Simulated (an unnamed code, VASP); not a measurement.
## SnS2 (Berndtite-2T): VASP beside the unnamed code

Wanted: the spread between two codes on one cell, functional and k mesh. The structure shown comes from an earlier run, which isn't shown and may have moved the atoms alone.

Program: the unnamed code. Level of theory: plane waves, with VASP 6.6.1 beside it; PBEsol. Results are calculated unless marked as measured.

### 1. The starting structure

It takes space group P-3m1 (No. 164, trigonal). Conventional cell: a = 3.639 Å, b = 3.639 Å, c = 5.868 Å, α = 90.00°, β = 90.00°, γ = 120.00°. Nearest to Sn lie 6 S at 2.57 Å. S has 3 Sn at 2.57 Å nearest. Farther neighbours and most contacts between anions are not listed.

### 2. The unnamed code: elastic constants, PBEsol, pair 1

The unnamed code runs on its default PAW (the set named soft_2) files.

Elastic constants are differences of stresses under small strains, so they test the stress and the mesh.

The input, input.yaml:

```yaml
crystal:
  lattice:
    - [3.639, 0.0, 0.0]
    - [-1.8195, 3.1514664444, 0.0]
    - [0.0, 0.0, 5.868]
  atoms:
    - { symbol: Sn, position: [0.0, 0.0, 0.0] }
    - { symbol: S, position: [0.3333333333, 0.6666666667, 0.2515150707] }
    - { symbol: S, position: [0.6666666667, 0.3333333333, 0.7484849293] }
kpoints:
  mp_grid: { grid: [9, 9, 4] }
hamiltonian:
  xc: pbesol
scf:
  occupations: { method: gaussian, width: 0.02 }
output:
  forces: true
  stress: true
  eigenvalues: true
elastic:
  mode: relaxed_ion
  stencil: two_point
```

On the command line:

```bash
dft run input.yaml --threads 4 --pin off --max-ram 8192MiB --backend cpu --events-out ev --progress --plain --runs-dir out
```

Numbers of over 12 decimals in the logs are rounded to 6 here.

What it wrote:

```text
Engine: dft, aarch64-unknown-linux-gnu
Pseudopotentials: kind: paw
Pseudopotential: Sn, paw, valence charge 14, recommended cutoff 420 eV (normal), Sn.paw
Pseudopotential: S, paw, valence charge 6, recommended cutoff 420 eV (normal), S.paw
Functional definition: PBEsol
  exchange = pbesol_x
  correlation = pbesol_c
Crystal: 3 atoms, lattice volume = 67.295 Å³
Basis set: ecut = 420 eV, 1315 PW (Γ), exchange–correlation on 50×50×80 points (8 copies of the dense FFT grid, shifted against one another)
Bands: 17, of which v1, the nominal top of the filled ones, is band 13 counted from 1 (12 counted from 0)
Symmetry: 12 space group operations
Space group: P-3m1 (ITA 164), of the structure as read, at distance tolerance 4.1e-5 Å
k-points: 43 of 324
Non-local potential: Sn, projectors of the file, l = 0: 2, l = 1: 2, l = 2: 2, l = 3: 2
Non-local potential: S, projectors of the file, l = 0: 2, l = 1: 2, l = 2: 2
PAW form: soft (Blöchl's): semilocal exchange-correlation on the pseudo side does not see the compensation charge
PAW frozen core: Sn, regenerated for the run's functional, and the local potential with it (the file was generated under x = pbe(κ = 0.804, μ = 0.219515), c = pbe(β = 0.066725))
PAW frozen core: S, regenerated for the run's functional, and the local potential with it (the file was generated under x = pbe(κ = 0.804, μ = 0.219515), c = pbe(β = 0.066725))
PAW one-centre angular grid: Sn, 590 points (default); XC on 64 Gauss nodes
PAW one-centre angular grid: S, 110 points (default); XC on 64 Gauss nodes
Initial density: superposition of atomic densities (neutral atoms: chi_scale 0, normalization atom), corrected by the library's trained network
Initial wavefunctions: pseudopotential atomic-orbital guess
Functional: x = pbesol(κ = 0.804, μ = 0.123457), c = pbesol(β = 0.046)
SCF iter   1: F=—  HF=-7720.836513 eV  |F-HF|=—  |Δ(HF+E_count)|=         —  Δρ=4.89e-3  dr2=2.69e-2  ethr=1.77e-3  ⟨swp⟩=6.5  Hψ=4385  notcnv=0
preconditioner: auto → Resta (q_TF=auto, 2.328 Å⁻¹)  ε∞=3.1  [insulator: Δε(μ)=1.289 eV  Ē_g=15.999 eV  σ=0.020 eV  W_gap=1.00  n_scr=22 (ndim 8)  ℏωp=23.1 eV  f_vac=0.021  D(μ)=0.00/eV (n_scr^D=0)  ε∞_Penn≈3.1]
SCF iter   2: F=—  HF=-7720.828245 eV  |F-HF|=—  |Δ(HF+E_count)|=   8.27e-3  Δρ=1.81e-3  dr2=2.54e-3  ethr=1.03e-4  ⟨swp⟩=2.6  Hψ=1370  notcnv=0
SCF iter   3: F=—  HF=-7720.827703 eV  |F-HF|=—  |Δ(HF+E_count)|=   5.42e-4  Δρ=4.92e-4  dr2=1.38e-4  ethr=9.76e-6  ⟨swp⟩=2.0  Hψ=1462  notcnv=0
SCF iter   4: F=—  HF=-7720.827733 eV  |F-HF|=—  |Δ(HF+E_count)|=   3.00e-5  Δρ=1.86e-4  dr2=2.24e-5  ethr=5.32e-7  ⟨swp⟩=2.0  Hψ=1029  notcnv=0
SCF iter   5: F=—  HF=-7720.827804 eV  |F-HF|=—  |Δ(HF+E_count)|=   7.07e-5  Δρ=2.74e-5  dr2=5.31e-7  ethr=8.60e-8  ⟨swp⟩=2.2  Hψ=955  notcnv=0
SCF iter   6: F=—  HF=-7720.827802 eV  |F-HF|=—  |Δ(HF+E_count)|=   1.81e-6  Δρ=6.21e-6  dr2=2.46e-8  ethr=2.04e-9  ⟨swp⟩=2.3  Hψ=1211  notcnv=0
SCF iter   7: F=—  HF=-7720.827802 eV  |F-HF|=—  |Δ(HF+E_count)|=   7.43e-8  Δρ=1.14e-6  dr2=1.30e-9  ethr=9.46e-11  ⟨swp⟩=2.0  Hψ=1059  notcnv=0
SCF iter   8: F=—  HF=-7720.827802 eV  |F-HF|=—  |Δ(HF+E_count)|=   2.62e-9  Δρ=2.56e-7  dr2=5.27e-11  ethr=5.00e-12  ⟨swp⟩=2.0  Hψ=1223  notcnv=0
SCF iter   9: F=—  HF=-7720.827802 eV  |F-HF|=—  |Δ(HF+E_count)|=  7.55e-11  Δρ=5.52e-8  dr2=2.39e-12  ethr=2.03e-13 (applied; sched 1.00e-12)  ⟨swp⟩=2.3  Hψ=1140  notcnv=0
SCF iter  10: F=-7720.827802 eV  HF=-7720.827802 eV  |F-HF|=4.55e-12  |Δ(HF+E_count)|=  2.73e-12  Δρ=1.30e-8  dr2=7.01e-14  ethr=1.00e-12  ⟨swp⟩=3.4  Hψ=3188  notcnv=0
SCF 1 converged in 10 iterations: F = -7720.827802 eV  dr2 = 7.01e-14
  greatest PAW one-centre occupation: 0.994 electrons in one spin orbital (limit 2), on the Sn atom at site 0 (counted from 0), in its partial waves of l = 2
relax step   1: F+E_penalty+E_count = -7720.82780231 eV  Δ(F+E_penalty+E_count) = +0.000e0 eV  max|allowed force component| = 1.099e-3 eV/Å  Δτ_max = 0.0000 Å  (10 SCF iters, accepted)
[...]
relax step   2: F+E_penalty+E_count = -7720.82779584 eV  Δ(F+E_penalty+E_count) = -3.119e-5 eV  max|allowed force component| = 1.567e-4 eV/Å  Δτ_max = 0.0025 Å  (8 SCF iters, accepted)
[...]
relax step   3: F+E_penalty+E_count = -7720.82779584 eV  Δ(F+E_penalty+E_count) = -2.372e-9 eV  max|allowed force component| = 2.742e-7 eV/Å  Δτ_max = 0.0000 Å  (6 SCF iters, accepted)
iter 1 solved again at ethr=1.00e-12 eV; its pass at ethr=3.10e-3 eV (dr2=5.43e-11 eV) is discarded
SCF iter   1: F=—  HF=-7720.827739 eV  |F-HF|=—  |Δ(HF+E_count)|=         —  Δρ=5.06e-7  dr2=6.09e-11  ethr=1.00e-12  ⟨swp⟩=2.0  Hψ=9496  notcnv=0
SCF iter   2: F=—  HF=-7720.827796 eV  |F-HF|=—  |Δ(HF+E_count)|=   5.64e-5  Δρ=2.42e-7  dr2=2.00e-11  ethr=2.34e-13 (applied; sched 1.00e-12)  ⟨swp⟩=3.0  Hψ=3594  notcnv=0
SCF iter   3: F=—  HF=-7720.827796 eV  |F-HF|=—  |Δ(HF+E_count)|=    0.00e0  Δρ=1.61e-7  dr2=7.15e-12  ethr=7.71e-14 (applied; sched 1.00e-12)  ⟨swp⟩=1.0  Hψ=1615  notcnv=0
SCF iter   4: F=—  HF=-7720.827796 eV  |F-HF|=—  |Δ(HF+E_count)|=  2.73e-12  Δρ=1.02e-7  dr2=2.49e-12  ethr=2.75e-14 (applied; sched 1.00e-12)  ⟨swp⟩=1.0  Hψ=1615  notcnv=0
SCF iter   5: F=—  HF=-7720.827796 eV  |F-HF|=—  |Δ(HF+E_count)|=  1.82e-12  Δρ=6.62e-8  dr2=1.02e-12  ethr=9.58e-15 (applied; sched 1.00e-12)  ⟨swp⟩=1.0  Hψ=1615  notcnv=0
SCF iter   6: F=—  HF=-7720.827796 eV  |F-HF|=—  |Δ(HF+E_count)|=  2.73e-12  Δρ=5.23e-8  dr2=6.48e-13  ethr=3.91e-15 (applied; sched 1.00e-12)  ⟨swp⟩=1.0  Hψ=1615  notcnv=0
SCF iter   7: F=—  HF=-7720.827796 eV  |F-HF|=—  |Δ(HF+E_count)|=    0.00e0  Δρ=4.08e-8  dr2=3.95e-13  ethr=2.49e-15 (applied; sched 1.00e-12)  ⟨swp⟩=1.0  Hψ=1615  notcnv=0
SCF iter   8: F=—  HF=-7720.827796 eV  |F-HF|=—  |Δ(HF+E_count)|=  3.64e-12  Δρ=2.54e-8  dr2=1.54e-13  ethr=1.52e-15 (applied; sched 1.00e-12)  ⟨swp⟩=1.0  Hψ=1615  notcnv=0
SCF iter   9: F=-7720.827796 eV  HF=-7720.827796 eV  |F-HF|=9.09e-13  |Δ(HF+E_count)|=  1.82e-12  Δρ=1.03e-8  dr2=2.56e-14  ethr=1.00e-12  ⟨swp⟩=4.0  Hψ=4504  notcnv=0
SCF 30 converged in 9 iterations: F = -7720.827796 eV  dr2 = 2.56e-14
SCF converged after 9 iterations
Free energy (F): -7720.827802 eV
Harris-Foulkes:  -7720.827802 eV  (|F-HF|=2.73e-12)
Internal energy: -7720.827802 eV  (E = F + TS)
E sigma→0 (E₀):  -7720.827802 eV
Fermi energy:    7.244774 eV
--- Per-component energies (eV) ---
  E_band       = -117.661872
  E_kinetic    = 400.921109
  E_local      = -1572.402192  (includes V_loc(G=0)·N_el)
  E_nonlocal   = 29.169077
  E_hartree    = 834.245896
  E_xc         = -569.602754
  E_vxc        = -269.709562  (∫ρ·V_xc dr)
  E_paw        = -5239.557060  (= ΣΔE_a)
  E_vpaw       = -374.132093  (= ΣTr[D̂ρ^β])
  E_aug_tail   = 0.000002  (compensation charges beyond the density's cutoff)
  E_ewald      = -1604.010620
  E_core_change = 0.408738  (= ΣΔE_core)
  E_smearing   = -0.000000  (= −TS)
  E_closure    = 0.000000  (closes the sum)
  Σ components = -7720.827802   (vs F -7720.827802, Δ=0.00e0)
--- Forces (eV/Å), atoms counted from 1 ---
  atom   1  Sn     0.00000000     0.00000000     0.00000000
  atom   2  S      0.00000000     0.00000000    -0.00000011
  atom   3  S      0.00000000    -0.00000000     0.00000011
  max |Σ_I F_I| component: 5.30e-31 eV/Å
--- Stress (GPa, compression-positive) ---
        0.813291       0.000000       0.000000
        0.000000       0.813291      -0.000000
        0.000000       0.000000       0.610486
  P = ⅓ Tr σ = 0.7457 GPa (7.457 kbar)
--- Band table (eV; the first three rows and the last of 43) ---
  k-point 0: bands = [... 9 lower, 5.9379, 6.2139, 6.2139, 6.5760, 8.4280, 10.1039, 11.9374, 11.9374]
  k-point 1: bands = [... 9 lower, 5.8833, 5.8833, 6.2956, 6.2956, 9.1624, 10.1496, 11.7971, 11.7971]
  k-point 2: bands = [... 9 lower, 5.8451, 5.8451, 6.3616, 6.3616, 9.6511, 10.1839, 11.6658, 11.6658]
  k-point 42: bands = [... 9 lower, 2.4143, 2.9053, 6.2163, 6.2163, 9.5851, 11.7693, 11.7693, 13.5353]
--- Elastic constants: 3 strain directions × 2 members + reference (group order 12) ---
  dense FFT box of the reference and of every strained cell: 25×25×40
  strains applied: 11, 33, 23; error gains: componentwise 1.00 (the most a stress slope's error grows in a printed constant), spectral 1.41 (1 for all six strains in a standard setting)
  reference relaxed by the batch: 3 steps; max|allowed force component| 1.10e-3 eV/Å at the deck's positions, 7.18e-8 at the last accepted step, 1.14e-7 by the solve of record
  largest displacement 9.9e-5 Å; the constants are those of the deck's cell at these positions:
  atoms:
    - { symbol: Sn, position: [0, 0, 0.0] }
    - { symbol: S, position: [0.333333, 0.666667, 0.251532] }
    - { symbol: S, position: [0.666667, 0.333333, 0.748468] }
  C = ∂σ_k/∂η_j (tension-positive GPa; Voigt order 11 22 33 23 13 12):
       129.847     34.892     11.847     -0.818     -0.000     -0.000
        34.892    129.847     11.847      0.818      0.000      0.000
        11.648     11.648     22.391     -0.000     -0.000      0.000
        -0.818      0.818      0.000      8.640      0.000      0.000
        -0.000      0.000      0.000      0.000      8.640     -0.818
         0.000      0.000      0.000      0.000     -0.818     47.478
  reference stress σ⁰ (GPa):     -0.813     -0.813     -0.610      0.000     -0.000     -0.000
  C* (energy form; C + prestress term) asymmetry max|C*_kj − C*_jk| = 3.541e-3 GPa — a small one proves nothing (zero by symmetry where the batch's group is 432, −43m or m−3m); a large one is finite-difference/SCF noise where every solve meets its electron count
  moduli (Voigt/Reuss/Hill, GPa): K = 44.32/21.00/32.66   G = 27.86/14.21/21.04   E = 51.95   ν = 0.235
  mechanically stable: yes (min eigenvalue of sym C = 8.62 GPa)
  strain η (Voigt 11):  stress-route row diagonal C_11 = 129.85 GPa, energy-path curvature d²(F+E_count+ΔE)/dδ²/Ω₀ = 129.88 GPa
         δ    σ_11 (GPa)             F (eV)   n_scf  n_hpsi   n_pw
    -2.000e-3      -1.0749       -7720.8270140       6   25424   1338   relax 4 steps, max|allowed force component| 4.16e-8 eV/Å
     2.000e-3      -0.5555       -7720.8283794       9   29036   1340   relax 3 steps, max|allowed force component| 1.28e-7 eV/Å
  strain η (Voigt 33):  stress-route row diagonal C_33 = 22.39 GPa, energy-path curvature d²(F+E_count+ΔE)/dδ²/Ω₀ = 22.39 GPa
         δ    σ_33 (GPa)             F (eV)   n_scf  n_hpsi   n_pw
    -2.000e-3      -0.6561       -7720.8272676       9   13182   1338   relax 3 steps, max|allowed force component| 1.29e-7 eV/Å
     2.000e-3      -0.5665       -7720.8282952       7   11735   1350   relax 3 steps, max|allowed force component| 2.52e-7 eV/Å
  strain η (Voigt 23):  stress-route row diagonal C_44 = 8.64 GPa, energy-path curvature d²(F+E_count+ΔE)/dδ²/Ω₀ = 9.03 GPa
         δ    σ_23 (GPa)             F (eV)   n_scf  n_hpsi   n_pw
    -2.000e-3      -0.0174       -7720.8277979       8   27430   1338   relax 4 steps, max|allowed force component| 6.04e-7 eV/Å
     2.000e-3       0.0171       -7720.8277958       9   29086   1338   relax 3 steps, max|allowed force component| 2.74e-7 eV/Å
```

The job ended after 30 s (4 threads of Arm Neoverse V2, shared host; peak memory 0.44 GiB).

[end of part 1 of 3]

[Lines on the potential files, build, host, timing and source positions are cut from VASP's logs without a mark.]

[Logs are printed without paths, hosts, clocks, repeated set-up lines and the standing remarks that a program may print on its own settings, such as how far it seeks lower states.]

[Hosts, paths, dates, database ids (printed as entryN), source tags and the programs' standing remarks are cut or masked in the printed files.]

[VASP runs that did not converge can be left out without a line of their own.]
